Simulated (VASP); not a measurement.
# Rb2Pd (P1) in VASP: a series of runs, part 2 of 2

VASP 6.6.1. The steps go on from the part before.

### Step 3. Single point, PBEsol

This run uses another cell than the first one, of 46.73 Å³/atom.

INCAR reads:

```
PREC = Accurate
ENCUT = 520
EDIFF = 1E-7
ISMEAR = -1
SIGMA = 0.15
LREAL = F
LASPH = T
NELM = 100
ALGO = Normal
ISIF = 2
LWAVE = F
LCHARG = F
GGA = PS
NBANDS = 21
```

KPOINTS reads:

```
Automatic mesh
0
Gamma
  4 4 4
```

POSCAR reads:

```
Rb2Pd
1.0
    0.0000000000      4.1232200000      4.1232200000
    4.1232200000      0.0000000000      4.1232200000
    4.1232200000      4.1232200000      0.0000000000
Rb Pd
2 1
Direct
    0.2551400000      0.2854600000      0.2187300000
    0.7454600000      0.7858000000      0.7259100000
    0.0328300000      0.9988500000      0.9663900000
```

Potentials or basis: VASP PAW PBE potentials, release 64 (Rb_sv, Pd).

Started as:

```console
$ cat potpaw_PBE.64/Rb_sv/POTCAR potpaw_PBE.64/Pd/POTCAR > POTCAR
$ mpirun -np 1 vasp_std > vasp.out
```

OUTCAR:

```text
PREC = Accurate
   ENCUT = 520
   EDIFF = 1E-7
   ISMEAR = -1
   LREAL = F
   LASPH = T
   NELM = 100
   ISIF = 2
   GGA = PS

 ion  position               nearest neighbor table
   1  0.255  0.285  0.219-   3 3.40   3 3.56   3 3.63   3 3.71   2 4.08   2 4.09   2 4.11   2 4.13
                             2 4.15   2 4.16
   2  0.745  0.786  0.726-   3 3.40   3 3.53   3 3.62   3 3.75   1 4.08   1 4.09   1 4.11   1 4.13
                             1 4.15   1 4.16
   3  0.033  0.999  0.966-   2 3.40   1 3.40   2 3.53   1 3.56   2 3.62   1 3.63   1 3.71   2 3.75

  LATTYP: Found a face centered cubic cell.
 ALAT       =     8.2464400000

  Lattice vectors:

 A1 = (   0.0000000000,   4.1232200000,   4.1232200000)
 A2 = (   4.1232200000,   0.0000000000,   4.1232200000)
 A3 = (   4.1232200000,   4.1232200000,   0.0000000000)

Analysis of symmetry for initial positions (statically):
=====================================================================
 Subroutine PRICEL returns:
 Original cell was already a primitive cell.

 Routine SETGRP: Setting up the symmetry group for a
 face centered cubic supercell.

 Subroutine GETGRP returns: Found  1 space group operations
 (whereof  1 operations were pure point group operations)
 out of a pool of 48 trial point group operations.

The static configuration has the point symmetry C_1 .

Analysis of symmetry for dynamics (positions and initial velocities):
=====================================================================
 Subroutine PRICEL returns:
 Original cell was already a primitive cell.

 Routine SETGRP: Setting up the symmetry group for a
 face centered cubic supercell.

 Subroutine GETGRP returns: Found  1 space group operations
 (whereof  1 operations were pure point group operations)
 out of a pool of 48 trial point group operations.

The dynamic configuration has the point symmetry C_1 .

 Subroutine INISYM returns: Found  1 space group operations
 (whereof  1 operations are pure point group operations),
 and found     1 'primitive' translations

----------------------------------------------------------------------------------------

                                     Primitive cell

  volume of cell :     140.1973

  direct lattice vectors                    reciprocal lattice vectors
     0.000000000  4.123220000  4.123220000    -0.121264449  0.121264449  0.121264449
     4.123220000  0.000000000  4.123220000     0.121264449 -0.121264449  0.121264449
     4.123220000  4.123220000  0.000000000     0.121264449  0.121264449 -0.121264449

  length of vectors
     5.831113645  5.831113645  5.831113645     0.210036186  0.210036186  0.210036186

  position of ions in fractional coordinates (direct lattice)
     0.255140000  0.285460000  0.218730000
     0.745460000  0.785800000  0.725910000
     0.032830000  0.998850000  0.966390000

  ion indices of the primitive-cell ions
   primitive index   ion index
                 1           1
                 2           2
                 3           3

----------------------------------------------------------------------------------------

 KPOINTS: Automatic mesh

Automatic generation of k-mesh.
 Grid dimensions read from file:
 generate k-points for:    4    4    4

 Generating k-lattice:

  Cartesian coordinates                     Fractional coordinates (reciprocal lattice)
    -0.030316112  0.030316112  0.030316112     0.250000000  0.000000000  0.000000000
     0.030316112 -0.030316112  0.030316112     0.000000000  0.250000000  0.000000000
     0.030316112  0.030316112 -0.030316112     0.000000000  0.000000000  0.250000000

  Length of vectors
     0.052509047  0.052509047  0.052509047

  Shift w.r.t. Gamma in fractional coordinates (k-lattice)
     0.000000000  0.000000000  0.000000000

 Subroutine IBZKPT returns following result:
 ===========================================

 Found     36 irreducible k-points:

 Following reciprocal coordinates:
            Coordinates               Weight
  0.000000  0.000000  0.000000      1.000000
  0.250000  0.000000  0.000000      2.000000
  0.000000  0.250000  0.000000      2.000000
  0.000000  0.000000  0.250000      2.000000
  0.250000  0.250000  0.250000      2.000000
  0.500000  0.000000  0.000000      1.000000
[... 16 lines left out ...]
  0.250000  0.500000  0.500000      2.000000
  0.500000  0.000000  0.250000      2.000000
 [... further k-points ...]
   k-points           NKPTS =     36   k-points in BZ     NKDIM =     36   number of bands    NBANDS=     21
   number of dos      NEDOS =    301   number of ions     NIONS =      3
   total plane-waves  NPLWV = 110592
   dimension x,y,z NGX =    48 NGY =   48 NGZ =   48
   dimension x,y,z NGXF=    96 NGYF=   96 NGZF=   96
   ions per type =               2   1
   NGX,Y,Z   is equivalent  to a cutoff of  13.68, 13.68, 13.68 a.u.
   NGXF,Y,Z  is equivalent  to a cutoff of  27.37, 27.37, 27.37 a.u.
 SYSTEM =  unknown system
   PREC   = accura    normal or accurate (medium, high low for compatibility)
   ISTART =      0    job   : 0-new  1-cont  2-samecut
   ICHARG =      2    charge: 1-file 2-atom 10-const
   ISPIN  =      1    spin polarized calculation?
   LNONCOLLINEAR =      F non collinear calculations
   LSORBIT =      F    spin-orbit coupling
   LASPH  =      T    aspherical Exc in radial PAW
   ENCUT  =  520.0 eV  38.22 Ry    6.18 a.u.  10.84 10.84 10.84*2*pi/ulx,y,z
   NELM   =    100;   NELMIN=  2; NELMDL= -5     # of ELM steps
   EDIFF  = 0.1E-06   stopping-criterion for ELM
   LREAL  =      F    real-space projection
   EDIFFG = 0.1E-05   stopping-criterion for IOM
   NSW    =      0    number of steps for IOM
   IBRION =     -1    ionic relax: 0-MD 1-quasi-New 2-CG
   NFREE  =      0    steps in history (QN), initial steepest desc. (CG)
   ISIF   =      2    stress and relaxation
   ISYM   =      2    0-nonsym 1-usesym 2-fastsym
   POTIM  = 0.5000    time-step for ionic-motion
   TEBEG  =    0.0;   TEEND  =   0.0 temperature during run
   PSTRESS=    0.0 pullay stress
   NELECT =      28.0000    total number of electrons
   NUPDOWN=      -1.0000    fix difference up-down
   EMIN   =  10.00;   EMAX   =-10.00  energy-range for DOS
   EFERMI =   0.00;   METHOD = LEGACY
   ISMEAR =    -1;   SIGMA  =   0.15  broadening in eV -4-tet -1-fermi 0-gaus
   EFERMI_NEDOS =   21; number of points for ismear=-14 and -15
   IALGO  =     38    algorithm
   IMIX   =      4    mixing-type and parameters
     AMIX     =   0.40;   BMIX     =  1.00
     AMIX_MAG =   1.60;   BMIX_MAG =  1.00
  volume/ion in A,a.u.               =      46.73       315.37
  Fermi-wavevector in a.u.,A,eV,Ry     =   0.956932  1.808339 12.459107  0.915719
  Thomas-Fermi vector in A             =   2.085904
   LORBIT       =      0    0 simple, 1 ext, 2 COOP (PROOUT), +10 PAW based schemes
   GGA     = PS    functional components
   LHFCALC =     F    Hartree Fock is set to
   AEXX    =    0.0000 exact exchange contribution
   IVDW    =     0    specifies the selected vdW correction
   LEPSILON=     F    determine dielectric tensor
   LRPA    =     F    only Hartree local field effects (RPA)
 non-spin polarized calculation
  energy-cutoff  :      520.00
  volume of cell :      140.20
 maximum number of plane-waves:      3812
 NGX is ok and might be reduce to    48
   NGX = 21   NGY = 21   NGZ = 21

 number of electron      28.0000000 magnetization

 Free energy of the ion-electron system (eV)
  ---------------------------------------------------
  ext. energy  EPLUGINS =         0.00000000
  ---------------------------------------------------
  free energy    TOTEN  =        -7.31828393 eV

  energy without entropy =       -7.28361662  energy(sigma->0) =       -7.30095028

 E-fermi :   0.9601     XC(G=0):  -7.1570

 val. band max:        0.4668980783   @ k =   0.5000   0.2500  -0.2500
 cond. band min:       1.3172254973   @ k =   0.5000   0.5000   0.5000
 fundamental gap:      0.8503274190
 Fermi energy:         0.9600957542

 k-point     1 :       0.0000    0.0000    0.0000
  band No.  band energies     occupation
      1     -26.8563      2.00000
      2     -26.7989      2.00000
      3     -11.0858      2.00000
      4     -11.0838      2.00000
      5     -11.0828      2.00000
      6     -10.8303      2.00000
[... 550 lines left out ...]
      5     -11.0798      2.00000
      6     -10.8547      2.00000
[... 13 lines left out ...]
     20       5.5587      0.00000
     21       5.9459      0.00000

 [... further k-points ...]

------------------------ aborting loop because EDIFF is reached ----------------------------------------

  FORCE on cell =-STRESS in cart. coord.  units (eV):
  Direction    XX          YY          ZZ          XY          YZ          ZX
  --------------------------------------------------------------------------------------
  -------------------------------------------------------------------------------------
  Total       -0.7183849     -0.7041694     -0.6922643     -0.0431022      0.0044913      0.0027901
  in kB       -8.2097186     -8.0472634     -7.9112112     -0.4925725      0.0513268      0.0318849
  external PRESSURE =      -8.0560644 kB  Pullay stress =       0.0000000 kB

 VOLUME and BASIS-vectors are now :
 -----------------------------------------------------------------------------
  energy-cutoff  :      520.00
  volume of cell :      140.20
      direct lattice vectors                 reciprocal lattice vectors
     0.000000000  4.123220000  4.123220000    -0.121264449  0.121264449  0.121264449
     4.123220000  0.000000000  4.123220000     0.121264449 -0.121264449  0.121264449
     4.123220000  4.123220000  0.000000000     0.121264449  0.121264449 -0.121264449

 POSITION                                       TOTAL-FORCE (eV/Angst)
 -----------------------------------------------------------------------------------
      2.07889      1.95387      2.22901        -0.041644      0.034476     -0.041252
      6.23311      6.06678      6.31372        -0.076402      0.043728      0.033083
      8.10312      4.12000      4.25384         0.118046     -0.078203      0.008169
 -----------------------------------------------------------------------------------
    total drift:                               -0.000043     -0.000014     -0.000001

  FREE ENERGIE OF THE ION-ELECTRON SYSTEM (eV)
  ---------------------------------------------------
  free  energy   TOTEN  =        -7.3182839337 eV

  energy  without entropy=       -7.2836166214  energy(sigma->0) =       -7.30095028
```

stdout:

```text
POSCAR found type information on POSCAR RbPd
 POSCAR found :  2 types and       3 ions
 scaLAPACK will be used
 -----------------------------------------------------------------------------
|                                                                             |
|                                                                             |
|     You enforced a specific xc type in the INCAR file but a different       |
|     I HOPE YOU KNOW WHAT YOU ARE DOING!                                     |
|                                                                             |
 -----------------------------------------------------------------------------

 LDA part: xc-table for (Slater+PW92), standard interpolation
 POSCAR, INCAR and KPOINTS ok, starting setup
 FFT: planning ... GRIDC
 FFT: planning ... GRID_SOFT
 FFT: planning ... GRID
 WAVECAR not read
 entering main loop
```

Run time: 5.7 min. Hardware: 1 thread of Intel Xeon 8259CL, shared host; peak memory 0.35 GiB.

What came out:

```yaml
Free_energy: -7.3183 eV
Pressure: -0.8 GPa
Largest_force: 0.142 eV/Å
Band_gap_on_the_k_mesh: 0.85 eV (least direct gap 0.89 eV)
```

Forces in eV/Å, atoms in the order of the input:
```
Rb  -0.042  0.034 -0.041
Rb  -0.076  0.044  0.033
Pd   0.118 -0.078  0.008
```

Levels at points of the mesh, in eV from the valence-band top:
```csv
k point,band 10,band 11,band 12,band 13,band 14,band 15,band 16,band 17,band 18,band 19
"(0.00, 0.00, 0.00)",-0.63,-0.62,-0.52,-0.52,-0.52,2.50,2.51,2.52,4.18,4.21
"(0.50, 0.00, 0.00)",-0.59,-0.59,-0.55,-0.54,-0.34,0.85,3.24,3.27,4.50,4.56
"(0.00, 0.50, 0.00)",-0.59,-0.58,-0.55,-0.54,-0.34,0.86,3.21,3.27,4.50,4.58
"(0.00, 0.00, 0.50)",-0.59,-0.59,-0.55,-0.54,-0.35,0.85,3.22,3.26,4.47,4.58
"(0.50, 0.50, 0.50)",-0.59,-0.59,-0.55,-0.54,-0.35,0.85,3.22,3.27,4.46,4.59
"(0.50, 0.50, 0.00)",-0.69,-0.56,-0.55,-0.52,0.00,0.89,2.45,3.47,3.49,4.12
"(0.00, 0.50, 0.50)",-0.69,-0.55,-0.55,-0.52,-0.02,0.89,2.44,3.48,3.50,4.09
"(0.50, 0.00, 0.50)",-0.69,-0.56,-0.55,-0.52,-0.01,0.89,2.45,3.47,3.50,4.11
```

Caveat: the PAW data sets were made with another functional, which shifts forces and pressure a little. A k mesh can miss the band edges.

### Step 4. Single point, PBEsol

This run uses another cell than the first one, of 46.73 Å³/atom.

INCAR reads:

```
SYSTEM = Rb2Pd
  PREC = Accurate
  ENCUT = 520
  EDIFF = 1E-6
  ISMEAR = -1
  SIGMA = 0.15
  LREAL = .FALSE.
  LASPH = .TRUE.
  NELM = 80
  ALGO = Normal
  ISIF = 2
  LWAVE = .FALSE.
  LCHARG = .FALSE.
  GGA = PS
  NBANDS = 21
```

KPOINTS reads:

```
regular mesh
0
G
  4 4 4
  0 0 0
```

POSCAR: that of step 3 with these lines changed.

```diff
@@ -10,2 +10,2 @@
     0.7454600000      0.7858000000      0.7259100000
-    0.0328300000      0.9988500000      0.9663900000
+    0.0334363222      0.9994563222      0.9657836778
```

Started as:

```console
$ cat potpaw_PBE.64/Rb_sv/POTCAR potpaw_PBE.64/Pd/POTCAR > POTCAR
$ mpirun -np 1 vasp_std > vasp.out
```

Wall time 4.8 min (1 thread of Intel Xeon 8259CL, shared host); peak memory 0.35 GiB.

The run converged. Its results:

```yaml
Free_energy: -7.3183 eV
Pressure: -0.8 GPa
Largest_force: 0.142 eV/Å
Band_gap_on_the_k_mesh: 0.85 eV (least direct gap 0.89 eV)
```

Forces in eV/Å, atoms in the order of the input:
```
Rb  -0.041  0.034 -0.040
Rb  -0.077  0.044  0.035
Pd   0.118 -0.078  0.005
```

Levels at points of the mesh, in eV from the valence-band top:
```tsv
k point	band 10	band 11	band 12	band 13	band 14	band 15	band 16	band 17	band 18	band 19
(0.00, 0.00, 0.00)	-0.63	-0.62	-0.52	-0.52	-0.52	2.50	2.51	2.52	4.18	4.21
(0.50, 0.00, 0.00)	-0.59	-0.59	-0.55	-0.54	-0.34	0.85	3.24	3.27	4.50	4.56
(0.00, 0.50, 0.00)	-0.59	-0.58	-0.55	-0.54	-0.34	0.86	3.21	3.27	4.49	4.58
(0.00, 0.00, 0.50)	-0.59	-0.59	-0.55	-0.54	-0.35	0.85	3.22	3.26	4.47	4.58
(0.50, 0.50, 0.50)	-0.59	-0.59	-0.55	-0.54	-0.35	0.85	3.22	3.27	4.46	4.59
(0.50, 0.50, 0.00)	-0.69	-0.56	-0.55	-0.52	0.00	0.89	2.45	3.47	3.49	4.12
(0.00, 0.50, 0.50)	-0.68	-0.55	-0.55	-0.52	-0.02	0.89	2.44	3.48	3.50	4.09
(0.50, 0.00, 0.50)	-0.69	-0.56	-0.55	-0.52	-0.01	0.89	2.45	3.47	3.50	4.11
```

Caveat: the PAW data sets were made with another functional, which shifts forces and pressure a little. A k mesh can miss the band edges.
